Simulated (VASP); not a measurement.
# V3Si (Pm-3n) in VASP: single point with PBE

Aim: the single point of V3Si with PBE.

All numbers are computed with VASP 6.6.1; they aren't measurements. Logs are shortened: lines on timing, memory, paths and dates and some standing lists are left out, and cuts for length are marked.

### Step 1. The cell of the first run

Symmetry: Pm-3n, No. 223, cubic system. Conventional cell: a = 4.732 Å, b = 4.732 Å, c = 4.732 Å, α = 90.00°, β = 90.00°, γ = 90.00°. Within 3.1 Å of V (site symmetry -4m2) lie 10 V at 2.37 to 2.90 Å and 4 Si at 2.65 Å. Si (site symmetry m-3) has 12 V at 2.65 Å within 3.5 Å.

### Step 2. Single point, PBE, collinear spin, ferromagnetic start

The input, INCAR:

```
SYSTEM = V3Si
PREC = Accurate
ENCUT = 500
EDIFF = 1E-6
ISMEAR = -1
SIGMA = 0.05
LREAL = .False.
LASPH = .True.
NELM = 200
ALGO = Normal
ISIF = 2
LWAVE = .False.
LCHARG = .False.
ISPIN = 2
MAGMOM = 2 2 2 2 2 2 0 0
LORBIT = 11
LMAXMIX = 4
GGA = PE
NBANDS = 57
GGA_COMPAT = .False.
```

The input, KPOINTS:

```
regular mesh
0
Gamma
  7 7 7
  0 0 0
```

The input, POSCAR:

```
V3Si
1.0
    4.7320000000      0.0000000000      0.0000000000
    0.0000000000      4.7320000000      0.0000000000
    0.0000000000      0.0000000000      4.7320000000
V Si
6 2
Direct
    0.2500000000      0.0000000000      0.5000000000
    0.5000000000      0.7500000000      0.0000000000
    0.7500000000      0.0000000000      0.5000000000
    0.5000000000      0.2500000000      0.0000000000
    0.0000000000      0.5000000000      0.7500000000
    0.0000000000      0.5000000000      0.2500000000
    0.0000000000      0.0000000000      0.0000000000
    0.5000000000      0.5000000000      0.5000000000
```

Potentials or basis: VASP PAW PBE potentials, release 64 (V_sv, Si).

Command:

```console
$ cat potpaw_PBE.64/V_sv/POTCAR potpaw_PBE.64/Si/POTCAR > POTCAR
$ mpirun -np 1 vasp_std > vasp.out
```

OUTCAR:

```text
SYSTEM = V3Si
   PREC = Accurate
   ENCUT = 500
   EDIFF = 1E-6
   ISMEAR = -1
   LREAL = .False.
   LASPH = .True.
   NELM = 200
   ISIF = 2
   ISPIN = 2
   LORBIT = 11
   GGA = PE

 ion  position               nearest neighbor table
   1  0.250  0.000  0.500-   3 2.37   3 2.37   8 2.65   7 2.65   8 2.65   7 2.65   4 2.90   2 2.90
                             4 2.90   5 2.90   5 2.90   6 2.90   6 2.90   2 2.90
   2  0.500  0.750  0.000-   4 2.37   4 2.37   8 2.65   8 2.65   7 2.65   7 2.65   1 2.90   1 2.90
                             3 2.90   5 2.90   6 2.90   5 2.90   6 2.90   3 2.90
   3  0.750  0.000  0.500-   1 2.37   1 2.37   8 2.65   7 2.65   8 2.65   7 2.65   4 2.90   2 2.90
                             4 2.90   5 2.90   5 2.90   6 2.90   6 2.90   2 2.90
   4  0.500  0.250  0.000-   2 2.37   2 2.37   8 2.65   8 2.65   7 2.65   7 2.65   3 2.90   1 2.90
                             3 2.90   5 2.90   6 2.90   5 2.90   6 2.90   1 2.90
   5  0.000  0.500  0.750-   6 2.37   6 2.37   8 2.65   7 2.65   7 2.65   8 2.65   3 2.90   4 2.90
                             1 2.90   3 2.90   1 2.90   2 2.90   4 2.90   2 2.90
   6  0.000  0.500  0.250-   5 2.37   5 2.37   8 2.65   7 2.65   7 2.65   8 2.65   3 2.90   4 2.90
                             1 2.90   3 2.90   1 2.90   2 2.90   4 2.90   2 2.90
   7  0.000  0.000  0.000-   1 2.65   2 2.65   3 2.65   4 2.65   5 2.65   6 2.65   1 2.65   3 2.65
                             5 2.65   6 2.65   2 2.65   4 2.65
   8  0.500  0.500  0.500-   1 2.65   2 2.65   3 2.65   4 2.65   5 2.65   6 2.65   2 2.65   4 2.65
                             1 2.65   3 2.65   5 2.65   6 2.65

  LATTYP: Found a simple cubic cell.
 ALAT       =     4.7320000000

  Lattice vectors:

 A1 = (   4.7320000000,   0.0000000000,   0.0000000000)
 A2 = (   0.0000000000,   4.7320000000,   0.0000000000)
 A3 = (   0.0000000000,   0.0000000000,   4.7320000000)

Analysis of symmetry for initial positions (statically):
=====================================================================
 Subroutine PRICEL returns:
 Original cell was already a primitive cell.

 Routine SETGRP: Setting up the symmetry group for a
 simple cubic supercell.

 Subroutine GETGRP returns: Found 48 space group operations
 (whereof 24 operations were pure point group operations)
 out of a pool of 48 trial point group operations.

The static configuration has the point symmetry T_h .
 The point group associated with its full space group is O_h .

Analysis of symmetry for dynamics (positions and initial velocities):
=====================================================================
 Subroutine PRICEL returns:
 Original cell was already a primitive cell.

 Routine SETGRP: Setting up the symmetry group for a
 simple cubic supercell.

 Subroutine GETGRP returns: Found 48 space group operations
 (whereof 24 operations were pure point group operations)
 out of a pool of 48 trial point group operations.

The dynamic configuration has the point symmetry T_h .
 The point group associated with its full space group is O_h .

Analysis of structural, dynamic, and magnetic symmetry:
=====================================================================
 Subroutine PRICEL returns:
 Original cell was already a primitive cell.

 Routine SETGRP: Setting up the symmetry group for a
 simple cubic supercell.

 Subroutine GETGRP returns: Found 48 space group operations
 (whereof 24 operations were pure point group operations)
 out of a pool of 48 trial point group operations.

The overall configuration has the point symmetry T_h .
 The point group associated with its full space group is O_h .

 Subroutine INISYM returns: Found 48 space group operations
 (whereof 24 operations are pure point group operations),
 and found     1 'primitive' translations

----------------------------------------------------------------------------------------

                                     Primitive cell

  volume of cell :     105.9581

  direct lattice vectors                    reciprocal lattice vectors
     4.732000000  0.000000000  0.000000000     0.211327134  0.000000000  0.000000000
     0.000000000  4.732000000  0.000000000     0.000000000  0.211327134  0.000000000
     0.000000000  0.000000000  4.732000000     0.000000000  0.000000000  0.211327134

  length of vectors
     4.732000000  4.732000000  4.732000000     0.211327134  0.211327134  0.211327134

  position of ions in fractional coordinates (direct lattice)
     0.250000000  0.000000000  0.500000000
     0.500000000  0.750000000  0.000000000
     0.750000000  0.000000000  0.500000000
     0.500000000  0.250000000  0.000000000
     0.000000000  0.500000000  0.750000000
     0.000000000  0.500000000  0.250000000
     0.000000000  0.000000000  0.000000000
     0.500000000  0.500000000  0.500000000

  ion indices of the primitive-cell ions
   primitive index   ion index
                 1           1
                 2           2
                 3           3
                 4           4
                 5           5
                 6           6
                 7           7
                 8           8

----------------------------------------------------------------------------------------

 KPOINTS: regular mesh

Automatic generation of k-mesh.
 Grid dimensions read from file:
 generate k-points for:    7    7    7

 Generating k-lattice:

  Cartesian coordinates                     Fractional coordinates (reciprocal lattice)
     0.030189591  0.000000000  0.000000000     0.142857143  0.000000000  0.000000000
     0.000000000  0.030189591  0.000000000     0.000000000  0.142857143  0.000000000
     0.000000000  0.000000000  0.030189591     0.000000000  0.000000000  0.142857143

  Length of vectors
     0.030189591  0.030189591  0.030189591

  Shift w.r.t. Gamma in fractional coordinates (k-lattice)
     0.000000000  0.000000000  0.000000000

 Subroutine IBZKPT returns following result:
 ===========================================

 Found     20 irreducible k-points:

 Following reciprocal coordinates:
            Coordinates               Weight
  0.000000  0.000000  0.000000      1.000000
  0.142857  0.000000  0.000000      6.000000
  0.285714  0.000000  0.000000      6.000000
  0.428571  0.000000  0.000000      6.000000
  0.142857  0.142857  0.000000     12.000000
  0.285714  0.142857  0.000000     24.000000
[... 12 lines left out ...]
  0.428571  0.428571  0.285714     24.000000
  0.428571  0.428571  0.428571      8.000000
   k-points           NKPTS =     20   k-points in BZ     NKDIM =     20   number of bands    NBANDS=     57
   number of dos      NEDOS =    301   number of ions     NIONS =      8
   total plane-waves  NPLWV =  46656
   dimension x,y,z NGX =    36 NGY =   36 NGZ =   36
   dimension x,y,z NGXF=    72 NGYF=   72 NGZF=   72
   ions per type =               6   2
   NGX,Y,Z   is equivalent  to a cutoff of  12.65, 12.65, 12.65 a.u.
   NGXF,Y,Z  is equivalent  to a cutoff of  25.30, 25.30, 25.30 a.u.
 SYSTEM =  V3Si
   PREC   = accura    normal or accurate (medium, high low for compatibility)
   ISTART =      0    job   : 0-new  1-cont  2-samecut
   ICHARG =      2    charge: 1-file 2-atom 10-const
   ISPIN  =      2    spin polarized calculation?
   LNONCOLLINEAR =      F non collinear calculations
   LSORBIT =      F    spin-orbit coupling
   LASPH  =      T    aspherical Exc in radial PAW
   ENCUT  =  500.0 eV  36.75 Ry    6.06 a.u.   8.63  8.63  8.63*2*pi/ulx,y,z
   NELM   =    200;   NELMIN=  2; NELMDL= -5     # of ELM steps
   EDIFF  = 0.1E-05   stopping-criterion for ELM
   LREAL  =      F    real-space projection
   EDIFFG = 0.1E-04   stopping-criterion for IOM
   NSW    =      0    number of steps for IOM
   IBRION =     -1    ionic relax: 0-MD 1-quasi-New 2-CG
   NFREE  =      0    steps in history (QN), initial steepest desc. (CG)
   ISIF   =      2    stress and relaxation
   ISYM   =      2    0-nonsym 1-usesym 2-fastsym
   POTIM  = 0.5000    time-step for ionic-motion
   TEBEG  =    0.0;   TEEND  =   0.0 temperature during run
   PSTRESS=    0.0 pullay stress
   NELECT =      86.0000    total number of electrons
   NUPDOWN=      -1.0000    fix difference up-down
   EMIN   =  10.00;   EMAX   =-10.00  energy-range for DOS
   EFERMI =   0.00;   METHOD = LEGACY
   ISMEAR =    -1;   SIGMA  =   0.05  broadening in eV -4-tet -1-fermi 0-gaus
   EFERMI_NEDOS =   21; number of points for ismear=-14 and -15
   IALGO  =     38    algorithm
   IMIX   =      4    mixing-type and parameters
     AMIX     =   0.40;   BMIX     =  1.00
     AMIX_MAG =   1.60;   BMIX_MAG =  1.00
  volume/ion in A,a.u.               =      13.24        89.38
  Fermi-wavevector in a.u.,A,eV,Ry     =   1.527084  2.885770 31.728587  2.331985
  Thomas-Fermi vector in A             =   2.635029
   LORBIT       =     11    0 simple, 1 ext, 2 COOP (PROOUT), +10 PAW based schemes
   GGA     = PE    functional components
   LHFCALC =     F    Hartree Fock is set to
   AEXX    =    0.0000 exact exchange contribution
   IVDW    =     0    specifies the selected vdW correction
   LEPSILON=     F    determine dielectric tensor
   LRPA    =     F    only Hartree local field effects (RPA)
 spin polarized calculation
  energy-cutoff  :      500.00
  volume of cell :      105.96
 maximum number of plane-waves:      2721
 NGX is ok and might be reduce to    36
   NGX = 17   NGY = 17   NGZ = 17

 number of electron      86.0000000 magnetization      12.0000000

 number of electron      86.0000095 magnetization       0.0025103

 Free energy of the ion-electron system (eV)
  ---------------------------------------------------
  ext. energy  EPLUGINS =         0.00000000
  ---------------------------------------------------
  free energy    TOTEN  =       -68.55583798 eV

  energy without entropy =      -68.44135589  energy(sigma->0) =      -68.49859693

 E-fermi :  10.0806     XC(G=0): -12.6208

 val. band max:       10.0775468736   @ k =   0.4286   0.4286   0.4286
 cond. band min:      10.0877405774   @ k =   0.1429   0.0000   0.0000
 fundamental gap:      0.0101937038
 Fermi energy:        10.0806385068

 spin component 1

 k-point     1 :       0.0000    0.0000    0.0000
  band No.  band energies     occupation
      1     -53.7362      1.00000
      2     -53.6656      1.00000
      3     -53.6656      1.00000
      4     -53.4648      1.00000
      5     -53.4648      1.00000
      6     -53.4648      1.00000
[... 47 lines left out ...]
     54      12.8634      0.00000
[... 1101 lines left out ...]
     54      12.3010      0.00000
     55      12.3461      0.00000
 Fermi energy:        10.0806385068

 spin component 2

 k-point     1 :       0.0000    0.0000    0.0000
  band No.  band energies     occupation
      1     -53.7359      1.00000
      2     -53.6653      1.00000
      3     -53.6653      1.00000
      4     -53.4645      1.00000
      5     -53.4645      1.00000
      6     -53.4645      1.00000
[... 47 lines left out ...]
     54      12.8636      0.00000
[... 1101 lines left out ...]
     54      12.3013      0.00000
     55      12.3463      0.00000
 [bands above 55 left out]

------------------------ aborting loop because EDIFF is reached ----------------------------------------

  FORCE on cell =-STRESS in cart. coord.  units (eV):
  Direction    XX          YY          ZZ          XY          YZ          ZX
  --------------------------------------------------------------------------------------
  -------------------------------------------------------------------------------------
  Total       -2.3041174     -2.3041174     -2.3041174      0.0000000     -0.0000000     -0.0000000
  in kB      -34.8402276    -34.8402276    -34.8402276      0.0000000     -0.0000000     -0.0000000
  external PRESSURE =     -34.8402276 kB  Pullay stress =       0.0000000 kB

 VOLUME and BASIS-vectors are now :
 -----------------------------------------------------------------------------
  energy-cutoff  :      500.00
  volume of cell :      105.96
      direct lattice vectors                 reciprocal lattice vectors
     4.732000000  0.000000000  0.000000000     0.211327134  0.000000000  0.000000000
     0.000000000  4.732000000  0.000000000     0.000000000  0.211327134  0.000000000
     0.000000000  0.000000000  4.732000000     0.000000000  0.000000000  0.211327134

 POSITION                                       TOTAL-FORCE (eV/Angst)
 -----------------------------------------------------------------------------------
      1.18300      0.00000      2.36600        -0.000000      0.000000     -0.000000
      2.36600      3.54900      0.00000        -0.000000     -0.000000      0.000000
      3.54900      0.00000      2.36600         0.000000     -0.000000      0.000000
      2.36600      1.18300      0.00000         0.000000     -0.000000     -0.000000
      0.00000      2.36600      3.54900         0.000000      0.000000     -0.000000
      0.00000      2.36600      1.18300         0.000000     -0.000000      0.000000
      0.00000      0.00000      0.00000        -0.000000     -0.000000      0.000000
      2.36600      2.36600      2.36600        -0.000000     -0.000000      0.000000
 -----------------------------------------------------------------------------------
    total drift:                                0.000000      0.000000     -0.000000

  FREE ENERGIE OF THE ION-ELECTRON SYSTEM (eV)
  ---------------------------------------------------
  free  energy   TOTEN  =       -68.5558379764 eV

  energy  without entropy=      -68.4413558903  energy(sigma->0) =      -68.49859693

 total charge

# of ion       s       p       d       tot
------------------------------------------
    1        2.295   6.228   3.134  11.656
    2        2.295   6.228   3.134  11.656
    3        2.295   6.228   3.134  11.656
    4        2.295   6.228   3.134  11.656
    5        2.295   6.228   3.134  11.656
    6        2.295   6.228   3.134  11.656
    7        0.724   0.943   0.000   1.668
    8        0.724   0.943   0.000   1.668
--------------------------------------------------
tot         15.218  39.253  18.802  73.273

 magnetization (x)

# of ion       s       p       d       tot
------------------------------------------
    1        0.000   0.000   0.000   0.000
    2        0.000   0.000   0.000   0.000
    3        0.000   0.000   0.000   0.000
    4        0.000   0.000   0.000   0.000
    5        0.000   0.000   0.000   0.000
    6        0.000   0.000   0.000   0.000
    7       -0.000  -0.000   0.000  -0.000
    8       -0.000  -0.000   0.000  -0.000
--------------------------------------------------
tot         -0.000   0.000   0.002   0.002
```

It used 1100 s of CPU time on 1 thread of AMD EPYC 7R13 Processor (Zen 3) (shared host).

What came out:

```yaml
Free_energy: -68.5558 eV
Pressure: -3.5 GPa
Band_gap_on_the_k_mesh: zero (filled and empty bands overlap)
Net_moment: 0.00 μB per cell
Valence_electrons_inside_the_program's_atomic_spheres: V 11.66; Si 1.67
```
